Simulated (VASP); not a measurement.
# GaIr (P4/mmm) in VASP: further runs, part 2 of 3

VASP 6.6.1. Earlier steps stand in the parts before.

## Step 3: Single point, PBEsol (strain +0.0875 x Voigt [1, 0, 0, 0, 0, 0])

The input, INCAR:

```
SYSTEM = GaIr
  PREC = Accurate
  ENCUT = 520
  EDIFF = 1E-6
  ISMEAR = 0
  SIGMA = 0.15
  LREAL = .False.
  LASPH = .True.
  NELM = 80
  ALGO = Fast
  ISIF = 2
  LWAVE = .False.
  LCHARG = .False.
  GGA = PS
  NBANDS = 18
```

The input, KPOINTS:

```
Automatic mesh
0
Gamma
  16 16 16
  0 0 0
```

The input, POSCAR:

```
GaIr
1.0
    3.2668500000      0.0000000000      0.0000000000
    0.0000000000      3.0040000000      0.0000000000
    0.0000000000      0.0000000000      3.0040000000
Ga Ir
1 1
Direct
    0.0000000000      0.0000000000      0.0000000000
    0.5000000000      0.5000000000      0.5000000000
```

Potentials or basis: VASP PAW PBE potentials, release 64 (Ga_d, Ir).

Started as:

```console
cat potpaw_PBE.64/Ga_d/POTCAR potpaw_PBE.64/Ir/POTCAR > POTCAR
mpirun -np 1 vasp_std > vasp.out
```

OUTCAR:

```text
SYSTEM = GaIr
   PREC = Accurate
   ENCUT = 520
   EDIFF = 1E-6
   ISMEAR = 0
   LREAL = .False.
   LASPH = .True.
   NELM = 80
   ISIF = 2
   GGA = PS

 ion  position               nearest neighbor table
   1  0.000  0.000  0.000-   2 2.68   2 2.68   2 2.68   2 2.68   2 2.68   2 2.68   2 2.68   2 2.68

   2  0.500  0.500  0.500-   1 2.68   1 2.68   1 2.68   1 2.68   1 2.68   1 2.68   1 2.68   1 2.68

  LATTYP: Found a simple tetragonal cell.
 ALAT       =     3.0040000000
 C/A-ratio  =     1.0875000000

  Lattice vectors:

 A1 = (   0.0000000000,   3.0040000000,   0.0000000000)
 A2 = (   0.0000000000,   0.0000000000,   3.0040000000)
 A3 = (   3.2668500000,   0.0000000000,   0.0000000000)

Analysis of symmetry for initial positions (statically):
=====================================================================
 Subroutine PRICEL returns:
 Original cell was already a primitive cell.

 Routine SETGRP: Setting up the symmetry group for a
 simple tetragonal supercell.

 Subroutine GETGRP returns: Found 16 space group operations
 (whereof 16 operations were pure point group operations)
 out of a pool of 16 trial point group operations.

The static configuration has the point symmetry D_4h.

Analysis of symmetry for dynamics (positions and initial velocities):
=====================================================================
 Subroutine PRICEL returns:
 Original cell was already a primitive cell.

 Routine SETGRP: Setting up the symmetry group for a
 simple tetragonal supercell.

 Subroutine GETGRP returns: Found 16 space group operations
 (whereof 16 operations were pure point group operations)
 out of a pool of 16 trial point group operations.

The dynamic configuration has the point symmetry D_4h.

 Subroutine INISYM returns: Found 16 space group operations
 (whereof 16 operations are pure point group operations),
 and found     1 'primitive' translations

----------------------------------------------------------------------------------------

                                     Primitive cell

  volume of cell :      29.4801

  direct lattice vectors                    reciprocal lattice vectors
     3.266850000  0.000000000  0.000000000     0.306105270  0.000000000  0.000000000
     0.000000000  3.004000000  0.000000000     0.000000000  0.332889481  0.000000000
     0.000000000  0.000000000  3.004000000     0.000000000  0.000000000  0.332889481

  length of vectors
     3.266850000  3.004000000  3.004000000     0.306105270  0.332889481  0.332889481

  position of ions in fractional coordinates (direct lattice)
     0.000000000  0.000000000  0.000000000
     0.500000000  0.500000000  0.500000000

  ion indices of the primitive-cell ions
   primitive index   ion index
                 1           1
                 2           2

----------------------------------------------------------------------------------------

 KPOINTS: Automatic mesh

Automatic generation of k-mesh.
 Grid dimensions read from file:
 generate k-points for:   16   16   16

 Generating k-lattice:

  Cartesian coordinates                     Fractional coordinates (reciprocal lattice)
     0.019131579  0.000000000  0.000000000     0.062500000  0.000000000  0.000000000
     0.000000000  0.020805593  0.000000000     0.000000000  0.062500000  0.000000000
     0.000000000  0.000000000  0.020805593     0.000000000  0.000000000  0.062500000

  Length of vectors
     0.019131579  0.020805593  0.020805593

  Shift w.r.t. Gamma in fractional coordinates (k-lattice)
     0.000000000  0.000000000  0.000000000

 Subroutine IBZKPT returns following result:
 ===========================================

 Found    405 irreducible k-points:

 Following reciprocal coordinates:
            Coordinates               Weight
  0.000000  0.000000  0.000000      1.000000
  0.062500  0.000000  0.000000      2.000000
  0.125000  0.000000  0.000000      2.000000
  0.187500  0.000000  0.000000      2.000000
  0.250000  0.000000  0.000000      2.000000
  0.312500  0.000000  0.000000      2.000000
[... 16 lines left out ...]
  0.250000  0.125000  0.000000      8.000000
  0.312500  0.125000  0.000000      8.000000
 [... further k-points ...]
   k-points           NKPTS =    405   k-points in BZ     NKDIM =    405   number of bands    NBANDS=     18
   number of dos      NEDOS =    301   number of ions     NIONS =      2
   total plane-waves  NPLWV =  13824
   dimension x,y,z NGX =    24 NGY =   24 NGZ =   24
   dimension x,y,z NGXF=    48 NGYF=   48 NGZF=   48
   ions per type =               1   1
   NGX,Y,Z   is equivalent  to a cutoff of  12.21, 13.28, 13.28 a.u.
   NGXF,Y,Z  is equivalent  to a cutoff of  24.43, 26.56, 26.56 a.u.
 SYSTEM =  GaIr
   PREC   = accura    normal or accurate (medium, high low for compatibility)
   ISTART =      0    job   : 0-new  1-cont  2-samecut
   ICHARG =      2    charge: 1-file 2-atom 10-const
   ISPIN  =      1    spin polarized calculation?
   LNONCOLLINEAR =      F non collinear calculations
   LSORBIT =      F    spin-orbit coupling
   LASPH  =      T    aspherical Exc in radial PAW
   ENCUT  =  520.0 eV  38.22 Ry    6.18 a.u.   6.07  5.59  5.59*2*pi/ulx,y,z
   NELM   =     80;   NELMIN=  2; NELMDL= -5     # of ELM steps
   EDIFF  = 0.1E-05   stopping-criterion for ELM
   LREAL  =      F    real-space projection
   EDIFFG = 0.1E-04   stopping-criterion for IOM
   NSW    =      0    number of steps for IOM
   IBRION =     -1    ionic relax: 0-MD 1-quasi-New 2-CG
   NFREE  =      0    steps in history (QN), initial steepest desc. (CG)
   ISIF   =      2    stress and relaxation
   ISYM   =      2    0-nonsym 1-usesym 2-fastsym
   POTIM  = 0.5000    time-step for ionic-motion
   TEBEG  =    0.0;   TEEND  =   0.0 temperature during run
   PSTRESS=    0.0 pullay stress
   NELECT =      22.0000    total number of electrons
   NUPDOWN=      -1.0000    fix difference up-down
   EMIN   =  10.00;   EMAX   =-10.00  energy-range for DOS
   EFERMI =   0.00;   METHOD = LEGACY
   ISMEAR =     0;   SIGMA  =   0.15  broadening in eV -4-tet -1-fermi 0-gaus
   EFERMI_NEDOS =   21; number of points for ismear=-14 and -15
   IALGO  =     68    algorithm
   IMIX   =      4    mixing-type and parameters
     AMIX     =   0.40;   BMIX     =  1.00
     AMIX_MAG =   1.60;   BMIX_MAG =  1.00
  volume/ion in A,a.u.               =      14.74        99.47
  Fermi-wavevector in a.u.,A,eV,Ry     =   1.484930  2.806111 30.001087  2.205018
  Thomas-Fermi vector in A             =   2.598405
   LORBIT       =      0    0 simple, 1 ext, 2 COOP (PROOUT), +10 PAW based schemes
   GGA     = PS    functional components
   LHFCALC =     F    Hartree Fock is set to
   AEXX    =    0.0000 exact exchange contribution
   IVDW    =     0    specifies the selected vdW correction
   LEPSILON=     F    determine dielectric tensor
   LRPA    =     F    only Hartree local field effects (RPA)
 non-spin polarized calculation
 RMM-DIIS sequential band-by-band and
 Gauss-broadening in eV      SIGMA  =   0.15
  energy-cutoff  :      520.00
  volume of cell :       29.48
 maximum number of plane-waves:       828
   NGX = 13   NGY = 11   NGZ = 11

 number of electron      22.0000011 magnetization

 Free energy of the ion-electron system (eV)
  ---------------------------------------------------
  ext. energy  EPLUGINS =         0.00000000
  ---------------------------------------------------
  free energy    TOTEN  =       -13.90472033 eV

  energy without entropy =      -13.89560180  energy(sigma->0) =      -13.90016106

 E-fermi :   8.4433     XC(G=0): -13.1656

 val. band max:        8.4362409540   @ k =   0.1875   0.5000   0.5000
 cond. band min:       8.4484759527   @ k =   0.3750   0.4375   0.4375
 fundamental gap:      0.0122349988
 Fermi energy:         8.4433218143

 k-point     1 :       0.0000    0.0000    0.0000
  band No.  band energies     occupation
      1      -6.6510      2.00000
      2      -6.5921      2.00000
      3      -6.4160      2.00000
      4      -6.4160      2.00000
      5      -6.3928      2.00000
      6      -3.4262      2.00000
[... 10 lines left out ...]
     17      21.1159      0.00000
     18      25.7292      0.00000

 k-point     2 :       0.0625    0.0000    0.0000
  band No.  band energies     occupation
      1      -6.6496      2.00000
      2      -6.5868      2.00000
      3      -6.4165      2.00000
      4      -6.4165      2.00000
      5      -6.3922      2.00000
      6      -3.3601      2.00000
[... 10 lines left out ...]
     17      21.1674      0.00000
     18      26.0139      0.00000
[... 442 lines left out ...]
 k-point    24 :       0.3125    0.1250    0.0000
  band No.  band energies     occupation
      1      -6.6050      2.00000
      2      -6.4788      2.00000
      3      -6.4500      2.00000
      4      -6.4295      2.00000
      5      -6.3951      2.00000
      6      -1.5579      2.00000
[... 10 lines left out ...]
     17      22.0675      0.00000
     18      23.7749      0.00000

 [... further k-points ...]
[... 5 lines left out ...]
  --------------------------------------------------------------------------------------
  -------------------------------------------------------------------------------------
  Total       -2.5768408     -2.4414154     -2.4414154      0.0000000      0.0000000      0.0000000
  in kB     -140.0454873   -132.6854215   -132.6854215      0.0000000      0.0000000      0.0000000
  external PRESSURE =    -135.1387767 kB  Pullay stress =       0.0000000 kB

 VOLUME and BASIS-vectors are now :
 -----------------------------------------------------------------------------
  energy-cutoff  :      520.00
  volume of cell :       29.48
      direct lattice vectors                 reciprocal lattice vectors
     3.266850000  0.000000000  0.000000000     0.306105270  0.000000000  0.000000000
     0.000000000  3.004000000  0.000000000     0.000000000  0.332889481  0.000000000
     0.000000000  0.000000000  3.004000000     0.000000000  0.000000000  0.332889481

 POSITION                                       TOTAL-FORCE (eV/Angst)
 -----------------------------------------------------------------------------------
      0.00000      0.00000      0.00000         0.000000      0.000000      0.000000
      1.63342      1.50200      1.50200         0.000000      0.000000      0.000000
 -----------------------------------------------------------------------------------
    total drift:                                0.000000      0.000000     -0.000000

  FREE ENERGIE OF THE ION-ELECTRON SYSTEM (eV)
  ---------------------------------------------------
  free  energy   TOTEN  =       -13.9047203278 eV

  energy  without entropy=      -13.8956017979  energy(sigma->0) =      -13.90016106
```

OSZICAR:

```text
N       E                     dE             d eps       ncg     rms          rms(c)
DAV:   1     0.127736121916E+03    0.12774E+03   -0.11176E+04 16088   0.206E+03
DAV:   2    -0.578463684913E+01   -0.13352E+03   -0.12752E+03 14662   0.366E+02
DAV:   3    -0.143289411158E+02   -0.85443E+01   -0.84315E+01 16680   0.848E+01
DAV:   4    -0.144531439544E+02   -0.12420E+00   -0.12410E+00 16828   0.102E+01
DAV:   5    -0.144558588015E+02   -0.27148E-02   -0.27146E-02 18416   0.141E+00    0.105E+01
RMM:   6    -0.139881960851E+02    0.46766E+00   -0.82441E-01 17406   0.834E+00    0.326E+00
RMM:   7    -0.139252963463E+02    0.62900E-01   -0.98838E-02 20541   0.338E+00    0.200E+00
RMM:   8    -0.139055240298E+02    0.19772E-01   -0.37094E-02 19853   0.136E+00    0.337E-01
RMM:   9    -0.139047528407E+02    0.77119E-03   -0.68768E-03 21291   0.804E-01    0.133E-01
RMM:  10    -0.139047300876E+02    0.22753E-04   -0.89694E-04 22728   0.295E-01    0.584E-02
RMM:  11    -0.139047159885E+02    0.14099E-04   -0.22658E-04 19411   0.190E-01    0.172E-02
RMM:  12    -0.139047194459E+02   -0.34574E-05   -0.67994E-05 23400   0.730E-02    0.932E-03
RMM:  13    -0.139047201800E+02   -0.73410E-06   -0.10594E-05 19716   0.269E-02    0.469E-03
RMM:  14    -0.139047203278E+02   -0.14777E-06   -0.23041E-06 14923   0.146E-02
   1 F= -.13904720E+02 E0= -.13900161E+02  d E =-.911853E-02
```

Run time: 2 min. Hardware: 1 thread of Oxide Virtual Turin-like, shared host; peak memory 0.3 GiB.

What came out:

```
Free energy            : -13.9047 eV
Pressure               : -13.5 GPa
Band gap on the k mesh : zero (bands 11 and 12 overlap by 1.24 eV)
```

Stress tensor (GPa, compression positive):
```
-14.00   0.00   0.00
  0.00 -13.27   0.00
  0.00   0.00 -13.27
```

Caveat: the cell differs from its parent crystal (strain +0.0875 x Voigt [1, 0, 0, 0, 0, 0]); the cell stands under tension; the PAW data sets were made with another functional, which shifts forces and pressure a little; spin-orbit coupling is left out, which moves the levels of the heavy elements.

(Continued in part 3 of 3.)
